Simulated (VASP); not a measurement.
# Ti6CO in VASP: a series of runs

Ti6CO is run at these levels: PBE; tasks: single point.

Program: VASP 6.6.1. These are calculated values, not measurements. Logs are shortened: lines on timing, memory, paths and dates and some standing lists are left out, and cuts for length are marked.

## Step 1: The cell of the first run

The cell holds a slab with vacuum, 8 atoms: a = 4.604 Å, b = 4.604 Å, c = 22.497 Å, α = 90.00°, β = 90.00°, γ = 120.00°.

## Step 2: Single point, PBE

File INCAR:

```
PREC = Accurate
ENCUT = 520
EDIFF = 1E-6
ISMEAR = 0
SIGMA = 0.1
LREAL = F
LASPH = T
NELM = 120
ALGO = Normal
ISIF = 2
LWAVE = F
LCHARG = F
LDIPOL = T
IDIPOL = 3
DIPOL = 0.5 0.5 0.319
GGA = PE
NBANDS = 51
GGA_COMPAT = F
NELMDL = -8
```

File KPOINTS:

```
regular mesh
0
Gamma
  6 6 1
```

File POSCAR:

```
Ti6CO
1.0
    4.6037402164      0.0000000000      0.0000000000
   -2.3018701082      3.9869559799      0.0000000000
    0.0000000000      0.0000000000     22.4968206792
Ti C O
6 1 1
Direct
    0.6666666667      0.3333333333      0.1778029019
    0.3333333333      0.6666666667      0.2195747837
    0.0000000000      0.0000000000      0.2613466656
    0.6666666667      0.3333333333      0.2980472718
    0.3333333333      0.6666666667      0.3304570052
    0.0000000000      0.0000000000      0.3776898434
    0.3886368442      0.7772736884      0.4416988881
    0.6113631558      1.2227263116      0.4416988881
```

Potentials or basis: VASP PAW PBE potentials, release 64 (Ti_sv, C, O).

The run is started by

```sh
> cat potpaw_PBE.64/Ti_sv/POTCAR potpaw_PBE.64/C/POTCAR potpaw_PBE.64/O/POTCAR > POTCAR
> mpirun -np 1 vasp_std > vasp.out
```

OUTCAR:

```text
PREC = Accurate
   ENCUT = 520
   EDIFF = 1E-6
   ISMEAR = 0
   LREAL = F
   LASPH = T
   NELM = 120
   ISIF = 2
   GGA = PE
   NELMDL = -8

 ion  position               nearest neighbor table
   1  0.667  0.333  0.178-   4 2.71   2 2.82   2 2.82   2 2.82
   2  0.333  0.667  0.220-   5 2.49   1 2.82   1 2.82   3 2.82   1 2.82   3 2.82   3 2.82
   3  0.000  0.000  0.261-   6 2.62   4 2.78   4 2.78   4 2.78   2 2.82   2 2.82   2 2.82
   4  0.667  0.333  0.298-   1 2.71   5 2.76   5 2.76   5 2.76   3 2.78   3 2.78   3 2.78
   5  0.333  0.667  0.330-   2 2.49   4 2.76   4 2.76   4 2.76   6 2.86   6 2.86   6 2.86
   6  0.000  0.000  0.378-   3 2.62   5 2.86   5 2.86   5 2.86
   7  0.389  0.777  0.442-   8 1.78
   8  0.611  0.223  0.442-   7 1.78

  LATTYP: Found a hexagonal cell.
 ALAT       =     4.6037402164
 C/A-ratio  =     4.8866399105

  Lattice vectors:

 A1 = (   4.6037402164,   0.0000000000,   0.0000000000)
 A2 = (  -2.3018701082,   3.9869559799,   0.0000000000)
 A3 = (   0.0000000000,   0.0000000000,  22.4968206792)

Analysis of symmetry for initial positions (statically):
=====================================================================
 Subroutine PRICEL returns:
 Original cell was already a primitive cell.

 Routine SETGRP: Setting up the symmetry group for a
 hexagonal supercell.

 Subroutine GETGRP returns: Found  2 space group operations
 (whereof  2 operations were pure point group operations)
 out of a pool of 24 trial point group operations.

The static configuration has the point symmetry C_1h.

Analysis of symmetry for dynamics (positions and initial velocities):
=====================================================================
 Subroutine PRICEL returns:
 Original cell was already a primitive cell.

 Routine SETGRP: Setting up the symmetry group for a
 hexagonal supercell.

 Subroutine GETGRP returns: Found  2 space group operations
 (whereof  2 operations were pure point group operations)
 out of a pool of 24 trial point group operations.

The dynamic configuration has the point symmetry C_1h.

 Subroutine INISYM returns: Found  2 space group operations
 (whereof  2 operations are pure point group operations),
 and found     1 'primitive' translations

----------------------------------------------------------------------------------------

                                     Primitive cell

  volume of cell :     412.9271

  direct lattice vectors                    reciprocal lattice vectors
     4.603740216  0.000000000  0.000000000     0.217214689  0.125408959  0.000000000
    -2.301870108  3.986955980  0.000000000     0.000000000  0.250817918  0.000000000
     0.000000000  0.000000000 22.496820679     0.000000000  0.000000000  0.044450725

  length of vectors
     4.603740216  4.603740216 22.496820679     0.250817918  0.250817918  0.044450725

  position of ions in fractional coordinates (direct lattice)
     0.666666667  0.333333333  0.177802902
     0.333333333  0.666666667  0.219574784
     0.000000000  0.000000000  0.261346666
     0.666666667  0.333333333  0.298047272
     0.333333333  0.666666667  0.330457005
     0.000000000  0.000000000  0.377689843
     0.388636844  0.777273688  0.441698888
     0.611363156  0.222726312  0.441698888

  ion indices of the primitive-cell ions
   primitive index   ion index
                 1           1
                 2           2
                 3           3
                 4           4
                 5           5
                 6           6
                 7           7
                 8           8

----------------------------------------------------------------------------------------

 KPOINTS: regular mesh

Automatic generation of k-mesh.
 Grid dimensions read from file:
 generate k-points for:    6    6    1

 Generating k-lattice:

  Cartesian coordinates                     Fractional coordinates (reciprocal lattice)
     0.036202448  0.020901493  0.000000000     0.166666667  0.000000000  0.000000000
     0.000000000  0.041802986  0.000000000     0.000000000  0.166666667  0.000000000
     0.000000000  0.000000000  0.044450725     0.000000000  0.000000000  1.000000000

  Length of vectors
     0.041802986  0.041802986  0.044450725

  Shift w.r.t. Gamma in fractional coordinates (k-lattice)
     0.000000000  0.000000000  0.000000000

 Subroutine IBZKPT returns following result:
 ===========================================

 Found     13 irreducible k-points:

 Following reciprocal coordinates:
            Coordinates               Weight
  0.000000  0.000000  0.000000      1.000000
  0.166667  0.000000  0.000000      4.000000
  0.000000  0.166667  0.000000      2.000000
  0.333333  0.000000  0.000000      4.000000
  0.000000  0.333333  0.000000      2.000000
  0.500000 -0.000000  0.000000      2.000000
  0.000000  0.500000  0.000000      1.000000
  0.166667  0.166667  0.000000      4.000000
 -0.333333  0.166667  0.000000      2.000000
  0.333333  0.166667  0.000000      4.000000
 -0.166667  0.500000  0.000000      4.000000
  0.500000  0.333333  0.000000      4.000000
  0.333333  0.333333  0.000000      2.000000
   k-points           NKPTS =     13   k-points in BZ     NKDIM =     13   number of bands    NBANDS=     51
   number of dos      NEDOS =    301   number of ions     NIONS =      8
   total plane-waves  NPLWV = 217728
   dimension x,y,z NGX =    36 NGY =   36 NGZ =  168
   dimension x,y,z NGXF=    72 NGYF=   72 NGZF=  336
   ions per type =               6   1   1
   NGX,Y,Z   is equivalent  to a cutoff of  13.00, 13.00, 12.41 a.u.
   NGXF,Y,Z  is equivalent  to a cutoff of  26.00, 26.00, 24.83 a.u.
 SYSTEM =  unknown system
   PREC   = accura    normal or accurate (medium, high low for compatibility)
   ISTART =      0    job   : 0-new  1-cont  2-samecut
   ICHARG =      2    charge: 1-file 2-atom 10-const
   ISPIN  =      1    spin polarized calculation?
   LNONCOLLINEAR =      F non collinear calculations
   LSORBIT =      F    spin-orbit coupling
   LASPH  =      T    aspherical Exc in radial PAW
   ENCUT  =  520.0 eV  38.22 Ry    6.18 a.u.   8.56  8.56 41.83*2*pi/ulx,y,z
   NELM   =    120;   NELMIN=  2; NELMDL= -8     # of ELM steps
   EDIFF  = 0.1E-05   stopping-criterion for ELM
   LREAL  =      F    real-space projection
   EDIFFG = 0.1E-04   stopping-criterion for IOM
   NSW    =      0    number of steps for IOM
   IBRION =     -1    ionic relax: 0-MD 1-quasi-New 2-CG
   NFREE  =      0    steps in history (QN), initial steepest desc. (CG)
   ISIF   =      2    stress and relaxation
   ISYM   =      2    0-nonsym 1-usesym 2-fastsym
   POTIM  = 0.5000    time-step for ionic-motion
   TEBEG  =    0.0;   TEEND  =   0.0 temperature during run
   PSTRESS=    0.0 pullay stress
   NELECT =      82.0000    total number of electrons
   NUPDOWN=      -1.0000    fix difference up-down
   EMIN   =  10.00;   EMAX   =-10.00  energy-range for DOS
   EFERMI =   0.00;   METHOD = LEGACY
   ISMEAR =     0;   SIGMA  =   0.10  broadening in eV -4-tet -1-fermi 0-gaus
   EFERMI_NEDOS =   21; number of points for ismear=-14 and -15
   IALGO  =     38    algorithm
   IMIX   =      4    mixing-type and parameters
     AMIX     =   0.40;   BMIX     =  1.00
     AMIX_MAG =   1.60;   BMIX_MAG =  1.00
  volume/ion in A,a.u.               =      51.62       348.32
  Fermi-wavevector in a.u.,A,eV,Ry     =   0.955113  1.804903 12.411803  0.912242
  Thomas-Fermi vector in A             =   2.083922
   LORBIT       =      0    0 simple, 1 ext, 2 COOP (PROOUT), +10 PAW based schemes
   GGA     = PE    functional components
   LHFCALC =     F    Hartree Fock is set to
   AEXX    =    0.0000 exact exchange contribution
   IVDW    =     0    specifies the selected vdW correction
   LEPSILON=     F    determine dielectric tensor
   LRPA    =     F    only Hartree local field effects (RPA)
 non-spin polarized calculation
 Gauss-broadening in eV      SIGMA  =   0.10
  energy-cutoff  :      520.00
  volume of cell :      412.93
 maximum number of plane-waves:     11163
 NGX is ok and might be reduce to    36
   NGX = 17   NGY = 17   NGZ = 83

 dipolmoment           0.000000      0.000000     -0.192613 electrons x Angstroem

 number of electron      81.9999984 magnetization

 dipolmoment           0.000000      0.000000      0.301934 electrons x Angstroem

 Free energy of the ion-electron system (eV)
  ---------------------------------------------------
  ext. energy  EPLUGINS =         0.00000000
  ---------------------------------------------------
  free energy    TOTEN  =       -53.50715909 eV

  energy without entropy =      -53.43731344  energy(sigma->0) =      -53.47223626

 E-fermi :  -1.1878     XC(G=0):  -4.3007

 val. band max:       -1.1891582317   @ k =   0.5000  -0.0000   0.0000
 cond. band min:      -1.1655032885   @ k =   0.1667   0.0000   0.0000
 fundamental gap:      0.0236549432
 Fermi energy:        -1.1878048807

 k-point     1 :       0.0000    0.0000    0.0000
  band No.  band energies     occupation
      1     -58.4481      2.00000
      2     -58.2486      2.00000
      3     -57.7295      2.00000
      4     -57.5796      2.00000
      5     -57.5124      2.00000
      6     -57.4076      2.00000
[... 43 lines left out ...]
     50       0.6024      0.00000
     51       0.6351      0.00000

 k-point     2 :       0.1667    0.0000    0.0000
  band No.  band energies     occupation
      1     -58.4477      2.00000
      2     -58.2480      2.00000
      3     -57.7228      2.00000
      4     -57.5800      2.00000
      5     -57.5177      2.00000
      6     -57.4099      2.00000
[... 43 lines left out ...]
     50       0.5449      0.00000
     51       0.5649      0.00000

 k-point     3 :       0.0000    0.1667    0.0000
  band No.  band energies     occupation
      1     -58.4477      2.00000
      2     -58.2480      2.00000
      3     -57.7228      2.00000
      4     -57.5800      2.00000
      5     -57.5177      2.00000
      6     -57.4099      2.00000
[... 43 lines left out ...]
     50       0.5399      0.00000
     51       0.5988      0.00000
[... 433 lines left out ...]
 k-point    12 :       0.5000    0.3333    0.0000
  band No.  band energies     occupation
      1     -58.4467      2.00000
      2     -58.2461      2.00000
      3     -57.7003      2.00000
      4     -57.5772      2.00000
      5     -57.5399      2.00000
      6     -57.4166      2.00000
[... 43 lines left out ...]
     50       0.1951      0.00000
     51       0.4814      0.00000

 k-point    13 :       0.3333    0.3333    0.0000
  band No.  band energies     occupation
      1     -58.4465      2.00000
      2     -58.2458      2.00000
      3     -57.6964      2.00000
      4     -57.5727      2.00000
      5     -57.5477      2.00000
      6     -57.4177      2.00000
[... 43 lines left out ...]
     50       0.0991      0.00000
     51       0.2250      0.00000

------------------------ aborting loop because EDIFF is reached ----------------------------------------

 vacuum level on the upper side and lower side of the slab       (xc-potential included)         1.296        -1.605

  FORCE on cell =-STRESS in cart. coord.  units (eV):
  Direction    XX          YY          ZZ          XY          YZ          ZX
  --------------------------------------------------------------------------------------
  -------------------------------------------------------------------------------------
  Total       -6.1674345    -12.1094467     -7.6409085      0.0000000     -1.1458687      0.0000000
  in kB      -23.9299469    -46.9852442    -29.6470977      0.0000000     -4.4460266      0.0000000
  external PRESSURE =     -33.5207629 kB  Pullay stress =       0.0000000 kB

 VOLUME and BASIS-vectors are now :
 -----------------------------------------------------------------------------
  energy-cutoff  :      520.00
  volume of cell :      412.93
      direct lattice vectors                 reciprocal lattice vectors
     4.603740216  0.000000000  0.000000000     0.217214689  0.125408959  0.000000000
    -2.301870108  3.986955980  0.000000000     0.000000000  0.250817918  0.000000000
     0.000000000  0.000000000 22.496820679     0.000000000  0.000000000  0.044450725

 POSITION                                       TOTAL-FORCE (eV/Angst)
 -----------------------------------------------------------------------------------
      2.30187      1.32899      4.00000         0.000000      0.056049      0.134340
     -0.00000      2.65797      4.93973         0.000000     -0.084672      0.485997
      0.00000      0.00000      5.87947         0.000000      0.012250     -0.642112
      2.30187      1.32899      6.70512         0.000000      0.037793     -0.299247
     -0.00000      2.65797      7.43423         0.000000      0.276188      1.671440
      0.00000      0.00000      8.49682         0.000000      0.259249      2.614540
      0.00000      3.09896      9.93682        -0.000000      4.902786     -2.447397
      2.30187      0.88800      9.93682        -0.000000     -5.459644     -1.517560
 -----------------------------------------------------------------------------------
    total drift:                                0.000002     -0.000062      0.000899

  FREE ENERGIE OF THE ION-ELECTRON SYSTEM (eV)
  ---------------------------------------------------
  free  energy   TOTEN  =       -53.5071590863 eV

  energy  without entropy=      -53.4373134415  energy(sigma->0) =      -53.47223626

 vacuum level on the upper side and lower side of the slab         5.039         2.067
```

It took 15 min on 1 thread of Intel Xeon Platinum 8488C (Sapphire Rapids), shared host; peak memory 0.59 GiB.

What came out:

* Free energy: -53.5072 eV
* Largest force: 5.667 eV/Å
* Band gap on the k mesh: zero (bands 41 and 42 overlap by 0.12 eV)

Forces on the atoms (eV/Å):
```
Ti   0.000  0.056  0.134
Ti   0.000 -0.085  0.486
Ti   0.000  0.012 -0.642
Ti   0.000  0.038 -0.299
Ti   0.000  0.276  1.671
Ti   0.000  0.259  2.615
C    0.000  4.903 -2.447
O    0.000 -5.460 -1.518
```

Levels at points of the mesh, in eV from the Fermi level:
| k point | band 39 | band 40 | band 41 | band 42 | band 43 | band 44 |
| --- | --- | --- | --- | --- | --- | --- |
| (0.00, 0.00, 0.00) | -0.47 | -0.34 | -0.09 | -0.04 | 0.06 | 0.22 |
| (0.50, 0.00, 0.00) | -0.33 | -0.24 | -0.13 | 0.00 | 0.26 | 0.29 |
| (0.00, 0.50, 0.00) | -0.30 | -0.25 | -0.16 | -0.02 | 0.18 | 0.18 |

## Step 3: Single point, PBE

Edit INCAR of step 2 so:

```diff
@@ -14,3 +14,3 @@
 IDIPOL = 3
-DIPOL = 0.5 0.5 0.319
+DIPOL = 0.5 0.5 0.326
 GGA = PE
```

File KPOINTS:

```
Automatic mesh
0
Gamma
  6 6 1
```

Edit POSCAR of step 2 so:

```diff
@@ -14,3 +14,3 @@
     0.0000000000      0.0000000000      0.3776898434
-    0.3886368442      0.7772736884      0.4416988881
-    0.6113631558      1.2227263116      0.4416988881
+    0.3886368442      0.7772736884      0.4701473524
+    0.6113631558      1.2227263116      0.4701473524
```

Potentials or basis: VASP PAW PBE potentials, release 64 (Ti_sv, C, O).

The run is started by

```sh
> cat potpaw_PBE.64/Ti_sv/POTCAR potpaw_PBE.64/C/POTCAR potpaw_PBE.64/O/POTCAR > POTCAR
> mpirun -np 1 vasp_std > vasp.out
```

Run time: 20 min. Hardware: 1 thread of Intel Xeon Platinum 8488C (Sapphire Rapids), shared host; peak memory 0.58 GiB.

The run converged. Its results:

- Free energy: -51.7762 eV
- Largest force: 7.499 eV/Å
- Band gap on the k mesh: zero (bands 41 and 42 overlap by 0.25 eV)

Forces on the atoms (eV/Å):
```
Ti   0.000  0.036  0.156
Ti   0.000 -0.052  0.453
Ti   0.000  0.009 -0.647
Ti   0.000  0.020 -0.343
Ti   0.000  0.104  0.534
Ti   0.000  0.242  1.581
C    0.000  7.111 -1.078
O    0.000 -7.470 -0.655
```

Levels at points of the mesh, in eV from the Fermi level:
```tsv
k point	band 39	band 40	band 41	band 42	band 43	band 44
(0.00, 0.00, 0.00)	-0.36	-0.32	-0.19	-0.12	-0.01	0.05
(0.50, 0.00, 0.00)	-0.31	-0.18	-0.12	0.03	0.22	0.35
(0.00, 0.50, 0.00)	-0.38	-0.23	-0.13	0.00	0.01	0.33
```

## Step 4: Single point, PBE

File INCAR:

```
SYSTEM = Ti6CO
PREC = Accurate
ENCUT = 520
EDIFF = 1E-6
ISMEAR = 0
SIGMA = 0.1
LREAL = .False.
LASPH = .True.
NELM = 120
ALGO = Normal
ISIF = 2
LWAVE = .False.
LCHARG = .False.
LDIPOL = .True.
IDIPOL = 3
DIPOL = 0.5 0.5 0.311
GGA = PE
NBANDS = 51
GGA_COMPAT = .False.
NELMDL = -8
```

File KPOINTS:

```
regular mesh
0
Gamma
  6 6 1
  0 0 0
```

Edit POSCAR of step 3 so:

```diff
@@ -14,3 +14,3 @@
     0.0000000000      0.0000000000      0.3776898434
-    0.3886368442      0.7772736884      0.4701473524
-    0.6113631558      1.2227263116      0.4701473524
+    0.3490703175      0.6981406351      0.4132504238
+    0.6509296825      1.3018593649      0.4132504238
```

The run is started by

```sh
> cat potpaw_PBE.64/Ti_sv/POTCAR potpaw_PBE.64/C/POTCAR potpaw_PBE.64/O/POTCAR > POTCAR
> mpirun -np 1 vasp_std > vasp.out
```

Run time: 17 min. Hardware: 1 thread of Intel Xeon Platinum 8488C (Sapphire Rapids), shared host; peak memory 0.58 GiB.

The run converged. Its results:

| Quantity | Value |
| --- | --- |
| Free energy | -54.6761 eV |
| Largest force | 3.511 eV/Å |
| Band gap on the k mesh | zero (bands 41 and 42 overlap by 0.23 eV) |

Forces in eV/Å, atoms in the order of the input:
```
Ti   0.000  0.012  0.331
Ti   0.000 -0.023  0.447
Ti   0.000  0.007 -1.054
Ti   0.000 -0.113  0.907
Ti   0.000  0.264 -0.149
Ti   0.000  0.165  3.219
C    0.000  0.814 -0.375
O    0.000 -1.125 -3.326
```

Levels at points of the mesh, in eV from the Fermi level:
```tsv
k point	band 38	band 39	band 40	band 41	band 42	band 43	band 44	band 45
(0.00, 0.00, 0.00)	-0.58	-0.50	-0.30	-0.07	-0.06	0.18	0.44	0.79
(0.50, 0.00, 0.00)	-0.43	-0.38	-0.23	-0.15	-0.10	0.18	0.22	0.63
(0.00, 0.50, 0.00)	-0.41	-0.41	-0.28	-0.17	-0.04	0.16	0.25	0.68
```

## Step 5: Summary

```tsv
cell	gap on the mesh (eV)	largest force (eV/Å)
as given, atomic positions A	none	5.67
as given, atomic positions B	none	7.50
as given, atomic positions C	none	3.51
```

Alike in all rows: task single point; level PBE; potentials or basis VASP PAW PBE potentials, release 64 (Ti_sv, C, O); no spin polarisation; k mesh 6 × 6 × 1; cutoff (eV) 520; smearing gaussian 0.1 eV.

Absolute energies hang on the potentials; compare differences alone.

The gap in the log of VASP goes by the Fermi energy; the results here count the filled bands.